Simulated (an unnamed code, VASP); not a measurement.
## Zr3N4 (Pnma): VASP beside the unnamed code

Wanted: the spread between two codes on one cell, functional and k mesh. Of the first pair: The structure shown is the start of the unnamed-code relaxation below; VASP solves that cell, so the two are compared at the walk's first step.

Program: the unnamed code. Level of theory: plane waves, with VASP 6.6.1 beside it; LDA. Results are calculated unless marked as measured.

**1. The structure**

Symmetry: Pnma, No. 62, orthorhombic system. Conventional cell: a = 9.802 Å, b = 3.284 Å, c = 10.824 Å, α = 90.00°, β = 90.00°, γ = 90.00°. Zr has 6 N at 2.08 to 2.37 Å nearest. Nearest to Zr lie 6 N at 2.10 to 2.46 Å. Nearest to Zr lie 6 N at 2.10 to 2.37 Å. N has 4 Zr at 2.08 to 2.18 Å nearest. N has 4 Zr at 2.10 to 2.37 Å nearest. Nearest to N lie 5 Zr at 2.32 to 2.37 Å. Farther neighbours and most contacts between anions are not listed.

As a file:

```
Zr N
1.0
     9.80181    0.00000    0.00000
     0.00000    3.28362    0.00000
     0.00000    0.00000   10.82413
Zr N
12 16
Direct
  0.73089 0.25000 0.64733
  0.26911 0.75000 0.35267
  0.23089 0.25000 0.85267
  0.76911 0.75000 0.14733
  0.60671 0.25000 0.90637
  0.39329 0.75000 0.09363
  0.10671 0.25000 0.59363
  0.89329 0.75000 0.40637
  0.56902 0.25000 0.37530
  0.43098 0.75000 0.62470
  0.06902 0.25000 0.12470
  0.93098 0.75000 0.87530
  0.39697 0.25000 0.97218
  0.60303 0.75000 0.02782
  0.89697 0.25000 0.52782
  0.10303 0.75000 0.47218
  0.00546 0.25000 0.77436
  0.99454 0.75000 0.22564
  0.50546 0.25000 0.72564
  0.49454 0.75000 0.27436
  0.85708 0.25000 0.01858
  0.14292 0.75000 0.98142
  0.35708 0.25000 0.48142
  0.64292 0.75000 0.51858
  0.73714 0.75000 0.78523
  0.26286 0.25000 0.21477
  0.23714 0.75000 0.71477
  0.76286 0.25000 0.28523
```

**2. The unnamed code: relaxation, LDA**

The unnamed code runs on its default PAW (the set named soft_2) files.

The two programs are compared at the cell with which this relaxation starts, whose forces are those of its first step.

File input.yaml:

```yaml
crystal:
  lattice:
    - [9.8018119, 0.0, 0.0]
    - [0.0, 3.2836218, 0.0]
    - [0.0, 0.0, 10.824134]
  atoms:
    - { symbol: Zr, position: [0.73089116, 0.25, 0.64732594] }
    - { symbol: Zr, position: [0.26910884, 0.75, 0.35267406] }
    - { symbol: Zr, position: [0.23089116, 0.25, 0.85267406] }
    - { symbol: Zr, position: [0.76910884, 0.75, 0.14732594] }
    - { symbol: Zr, position: [0.6067056, 0.25, 0.90637059] }
    - { symbol: Zr, position: [0.3932944, 0.75, 0.09362941] }
    - { symbol: Zr, position: [0.1067056, 0.25, 0.59362941] }
    - { symbol: Zr, position: [0.8932944, 0.75, 0.40637059] }
    - { symbol: Zr, position: [0.56901764, 0.25, 0.37530238] }
    - { symbol: Zr, position: [0.43098236, 0.75, 0.62469762] }
    - { symbol: Zr, position: [0.06901764, 0.25, 0.12469762] }
    - { symbol: Zr, position: [0.93098236, 0.75, 0.87530238] }
    - { symbol: "N", position: [0.39696789, 0.25, 0.97218418] }
    - { symbol: "N", position: [0.60303211, 0.75, 0.02781582] }
    - { symbol: "N", position: [0.89696789, 0.25, 0.52781582] }
    - { symbol: "N", position: [0.10303211, 0.75, 0.47218418] }
    - { symbol: "N", position: [0.00545562, 0.25, 0.77436158] }
    - { symbol: "N", position: [0.99454438, 0.75, 0.22563842] }
    - { symbol: "N", position: [0.50545562, 0.25, 0.72563842] }
    - { symbol: "N", position: [0.49454438, 0.75, 0.27436158] }
    - { symbol: "N", position: [0.85707694, 0.25, 0.01857753] }
    - { symbol: "N", position: [0.14292306, 0.75, 0.98142247] }
    - { symbol: "N", position: [0.35707694, 0.25, 0.48142247] }
    - { symbol: "N", position: [0.64292306, 0.75, 0.51857753] }
    - { symbol: "N", position: [0.73713614, 0.75, 0.78523085] }
    - { symbol: "N", position: [0.26286386, 0.25, 0.21476915] }
    - { symbol: "N", position: [0.23713614, 0.75, 0.71476915] }
    - { symbol: "N", position: [0.76286386, 0.25, 0.28523085] }
basis:
  ecutwfc: 420
  xc_grid: 2
hamiltonian:
  xc: lda
kpoints:
  mp_grid: { grid: [3, 8, 3] }
scf:
  occupations: { method: fermi_dirac, width: 0.01 }
  max_iter: 150
output:
  forces: true
  stress: true
relax:
  f_tol: 0.01
  max_steps: 60
  cell: {}
checkpoint:
  write: "../lda.run"
  compress: false
  write_wavefunctions: false
  write_every: 100000
```

On the command line:

```console
dft run input.yaml --threads 4 --pin off --max-ram 5652MiB --backend cpu --events-out ev --progress --plain --runs-dir out
```

Numbers of over 12 decimals in the logs are rounded to 6 here.

The log of the run:

```text
Engine: dft, aarch64-unknown-linux-gnu
Pseudopotentials: kind: paw
Pseudopotential: Zr, paw, valence charge 12, recommended cutoff 420 eV (normal), Zr.paw
Pseudopotential: N, paw, valence charge 5, recommended cutoff 420 eV (normal), N.paw
Functional definition: SPW92
  exchange = slater_x
  correlation = pw_c
Crystal: 28 atoms, lattice volume = 348.380 Å³
Basis set: ecut = 420 eV, 6843 PW (Γ), exchange–correlation on 144×48×150 points (8 copies of the dense FFT grid, shifted against one another)
Bands: 140, of which v1, the nominal top of the filled ones, is band 112 counted from 1 (111 counted from 0)
Symmetry: 8 space group operations
Space group: Pnma (ITA 62), of the structure as read, at distance tolerance 7.0e-5 Å
k-points: 20 of 72
Non-local potential: Zr, projectors of the file, l = 0: 3, l = 1: 2, l = 2: 2, l = 3: 2
Non-local potential: N, projectors of the file, l = 0: 2, l = 1: 2, l = 2: 1
PAW form: soft (Blöchl's): semilocal exchange-correlation on the pseudo side does not see the compensation charge
PAW frozen core: Zr, regenerated for the run's functional, and the local potential with it (the file was generated under x = pbe(κ = 0.804, μ = 0.219515), c = pbe(β = 0.066725))
PAW frozen core: N, regenerated for the run's functional, and the local potential with it (the file was generated under x = pbe(κ = 0.804, μ = 0.219515), c = pbe(β = 0.066725))
PAW one-centre angular grid: Zr, 590 points (default); XC on 64 Gauss nodes
PAW one-centre angular grid: N, 110 points (default); XC on 64 Gauss nodes
Initial density: superposition of atomic densities (neutral atoms: chi_scale 0, normalization atom), corrected by the library's trained network
Initial wavefunctions: pseudopotential atomic-orbital guess
Functional: x = slater, c = lda
SCF iter   1: F=—  HF=-54959.652375 eV  |F-HF|=—  |Δ(HF+E_count)|=         —  Δρ=1.13e-2  dr2=6.75e-1  ethr=1.77e-3  ⟨swp⟩=5.1  Hψ=10225  notcnv=0  defer=222
preconditioner: auto → Resta (q_TF=auto, 2.535 Å⁻¹)  ε∞=4.0  [insulator: Δε(μ)=0.919 eV  Ē_g=16.204 eV  σ=0.010 eV  W_gap=1.00  n_scr=92 (ndim 8)  ℏωp=28.1 eV  f_vac=0.001  D(μ)=0.00/eV (n_scr^D=0)  ε∞_Penn≈4.0]
SCF iter   2: F=—  HF=-54959.538832 eV  |F-HF|=—  |Δ(HF+E_count)|=   1.14e-1  Δρ=4.28e-3  dr2=8.96e-2  ethr=3.01e-4  ⟨swp⟩=2.0  Hψ=3349  notcnv=0  defer=432
SCF iter   3: F=—  HF=-54959.520176 eV  |F-HF|=—  |Δ(HF+E_count)|=   1.87e-2  Δρ=1.11e-3  dr2=3.95e-3  ethr=4.00e-5  ⟨swp⟩=2.0  Hψ=3326  notcnv=0  defer=452
SCF iter   4: F=—  HF=-54959.519204 eV  |F-HF|=—  |Δ(HF+E_count)|=   9.72e-4  Δρ=2.10e-4  dr2=1.44e-4  ethr=1.76e-6  ⟨swp⟩=2.0  Hψ=3361  notcnv=0  defer=452
SCF iter   5: F=—  HF=-54959.519174 eV  |F-HF|=—  |Δ(HF+E_count)|=   3.04e-5  Δρ=6.12e-5  dr2=1.06e-5  ethr=6.42e-8  ⟨swp⟩=2.0  Hψ=3602  notcnv=0  defer=452
SCF iter   6: F=—  HF=-54959.519120 eV  |F-HF|=—  |Δ(HF+E_count)|=   5.35e-5  Δρ=1.58e-5  dr2=9.15e-7  ethr=4.72e-9  ⟨swp⟩=2.0  Hψ=4013  notcnv=0  defer=452
SCF iter   7: F=-54959.519120 eV  HF=-54959.519120 eV  |F-HF|=9.21e-9  |Δ(HF+E_count)|=   3.20e-8  Δρ=3.66e-6  dr2=4.84e-8  ethr=4.46e-11  ⟨swp⟩=4.0  Hψ=8625  notcnv=0
SCF 1 converged in 7 iterations: F = -54959.519120 eV  dr2 = 4.84e-8
  greatest PAW one-centre occupation: 0.997 electrons in one spin orbital (limit 2), on the Zr atom at site 7 (counted from 0), in its partial waves of l = 0
relax step   1: F+E_penalty+E_count = -54959.51912031 eV  Δ(F+E_penalty+E_count) = +0.000e0 eV  max|allowed force component| = 9.153e-2 eV/Å  Δτ_max = 0.0000 Å  P = -9.351 GPa  Ω = 348.380 Å³  (7 SCF iters, dr2 threshold 1.00e-7 eV, accepted)
[...]
relax step   9: F+E_penalty+E_count = -54959.97766194 eV  Δ(F+E_penalty+E_count) = -1.499e-3 eV  max|allowed force component| = 2.202e-3 eV/Å  Δτ_max = 0.0025 Å  P = +0.007 GPa  Ω = 332.781 Å³  energy of the carried Pulay correction = +1.250e-3 eV  (6 SCF iters, dr2 threshold 1.48e-7 eV, accepted)
[...]
relax step  10: F+E_penalty+E_count = -54959.97638131 eV  Δ(F+E_penalty+E_count) = +1.281e-3 eV  max|allowed force component| = 2.265e-3 eV/Å  Δτ_max = 0.0000 Å  P = +0.004 GPa  Ω = 332.781 Å³  stress off target by 1.21e-2 GPa  SCF on the basis re-selected at this cell (its energy is not comparable with the rows above)  (7 SCF iters)
basis re-selected at this cell: Δ(F+E_penalty+E_count) = +1.281e-3 eV, ΔP = -0.003 GPa vs the last step (what re-selecting the basis moved, of the pressure what is left beyond the Pulay correction that the steps carried, after the strain that the cell walked since its last selection, with what the two solves' SCF thresholds leave and, on support functions, any second-order correction that the steps lacked; it is no m [...]
SCF converged after 7 iterations
Free energy (F): -54959.976381 eV
Harris-Foulkes:  -54959.976381 eV  (|F-HF|=3.64e-11)
Internal energy: -54959.976381 eV  (E = F + TS)
E sigma→0 (E₀):  -54959.976381 eV
Fermi energy:    14.585639 eV
--- Per-component energies (eV) ---
  E_band       = -571.671150
  E_kinetic    = 6140.326899
  E_local      = -9200.489555  (includes V_loc(G=0)·N_el)
  E_nonlocal   = 1724.530796
  E_hartree    = 2806.293237
  E_xc         = -2907.037734
  E_vxc        = -3541.962400  (∫ρ·V_xc dr)
  E_paw        = -36066.581186  (= ΣΔE_a)
  E_vpaw       = -1306.665067  (= ΣTr[D̂ρ^β])
  E_aug_tail   = 0.001709  (compensation charges beyond the density's cutoff)
  E_ewald      = -17462.746062
  E_core_change = 5.725516  (= ΣΔE_core)
  E_smearing   = -0.000000  (= −TS)
  E_closure    = -0.000000  (closes the sum)
  Σ components = -54959.976381   (vs F -54959.976381, Δ=0.00e0)
--- Forces (eV/Å), atoms counted from 1 ---
  atom   1  Zr    -0.00082849     0.00000000    -0.00004677
  atom   2  Zr     0.00082849    -0.00000000     0.00004677
  atom   3  Zr    -0.00082849     0.00000000     0.00004677
  atom   4  Zr     0.00082849    -0.00000000    -0.00004677
  atom   5  Zr    -0.00053044    -0.00000000     0.00044252
  atom   6  Zr     0.00053044     0.00000000    -0.00044252
  atom   7  Zr    -0.00053044     0.00000000    -0.00044252
  atom   8  Zr     0.00053044    -0.00000000     0.00044252
  atom   9  Zr    -0.00066057    -0.00000000     0.00226479
  atom  10  Zr     0.00066057     0.00000000    -0.00226479
  atom  11  Zr    -0.00066057     0.00000000    -0.00226479
  atom  12  Zr     0.00066057    -0.00000000     0.00226479
  atom  13  N     -0.00056369     0.00000000    -0.00093078
  atom  14  N      0.00056369     0.00000000     0.00093078
  atom  15  N     -0.00056369    -0.00000000     0.00093078
  atom  16  N      0.00056369     0.00000000    -0.00093078
  atom  17  N      0.00097672    -0.00000000    -0.00166637
  atom  18  N     -0.00097672     0.00000000     0.00166637
  atom  19  N      0.00097672    -0.00000000     0.00166637
  atom  20  N     -0.00097672     0.00000000    -0.00166637
  atom  21  N     -0.00081935     0.00000000    -0.00117129
  atom  22  N      0.00081935    -0.00000000     0.00117129
  atom  23  N     -0.00081935    -0.00000000     0.00117129
  atom  24  N      0.00081935     0.00000000    -0.00117129
  atom  25  N     -0.00017723    -0.00000000     0.00067353
  atom  26  N      0.00017723     0.00000000    -0.00067353
  atom  27  N     -0.00017723    -0.00000000    -0.00067353
  atom  28  N      0.00017723     0.00000000     0.00067353
  max |Σ_I F_I| component: 1.92e-18 eV/Å
--- Stress (GPa, compression-positive) ---
       -0.008718       0.000000      -0.000000
        0.000000       0.008123       0.000000
       -0.000000       0.000000       0.012058
  P = ⅓ Tr σ = 0.0038 GPa (0.038 kbar)
--- Relaxed structure (8 steps of the walk, 8 accepted, 2 SCFs on fresh bases) ---
  F+E_penalty+E_count = -54959.97638131 eV   max|allowed force component| = 2.265e-3 eV/Å   (the final SCF, on the basis selected at the relaxed cell)
  cell:  # Å, volume = 332.7814 Å³
    - [9.563459, 0.0, 0.0]
    - [0.0, 3.248913, 0.0]
    - [0.0, 0.0, 10.710408]
  atoms:
    - { symbol: Zr, position: [0.733573, 0.250000, 0.649964] }
    - { symbol: Zr, position: [0.266427, 0.750000, 0.350036] }
    - { symbol: Zr, position: [0.233573, 0.250000, 0.850036] }
    - { symbol: Zr, position: [0.766427, 0.750000, 0.149964] }
    - { symbol: Zr, position: [0.608669, 0.250000, 0.906927] }
    - { symbol: Zr, position: [0.391331, 0.750000, 0.093073] }
    - { symbol: Zr, position: [0.108669, 0.250000, 0.593073] }
    - { symbol: Zr, position: [0.891331, 0.750000, 0.406927] }
    - { symbol: Zr, position: [0.568693, 0.250000, 0.377003] }
    - { symbol: Zr, position: [0.431307, 0.750000, 0.622997] }
    - { symbol: Zr, position: [0.068693, 0.250000, 0.122997] }
    - { symbol: Zr, position: [0.931307, 0.750000, 0.877003] }
    - { symbol: N, position: [0.397485, 0.250000, 0.971932] }
    - { symbol: N, position: [0.602515, 0.750000, 0.028068] }
    - { symbol: N, position: [0.897485, 0.250000, 0.528068] }
    - { symbol: N, position: [0.102515, 0.750000, 0.471932] }
    - { symbol: N, position: [0.00245451, 0.250000, 0.773101] }
    - { symbol: N, position: [0.997545, 0.750000, 0.226899] }
    - { symbol: N, position: [0.502455, 0.250000, 0.726899] }
    - { symbol: N, position: [0.497545, 0.750000, 0.273101] }
    - { symbol: N, position: [0.855352, 0.250000, 0.018819] }
    - { symbol: N, position: [0.144648, 0.750000, 0.981181] }
    - { symbol: N, position: [0.355352, 0.250000, 0.481181] }
    - { symbol: N, position: [0.644648, 0.750000, 0.518819] }
    - { symbol: N, position: [0.734576, 0.750000, 0.786954] }
    - { symbol: N, position: [0.265424, 0.250000, 0.213046] }
    - { symbol: N, position: [0.234576, 0.750000, 0.713046] }
    - { symbol: N, position: [0.765424, 0.250000, 0.286954] }
```

Run time: 2.3 min. Hardware: 4 threads of Arm Neoverse V2, shared host; peak memory 1.7 GiB.

(Continued in part 2 of 3.)

[Lines on the potential files, build, host, timing and source positions are cut from VASP's logs without a mark.]

[Logs are printed without paths, hosts, clocks, repeated set-up lines and the standing remarks that a program may print on its own settings, such as how far it seeks lower states.]

[Hosts, paths, dates, database ids (printed as entryN), source tags and the programs' standing remarks are cut or masked in the printed files.]

[VASP runs that did not converge can be left out without a line of their own.]
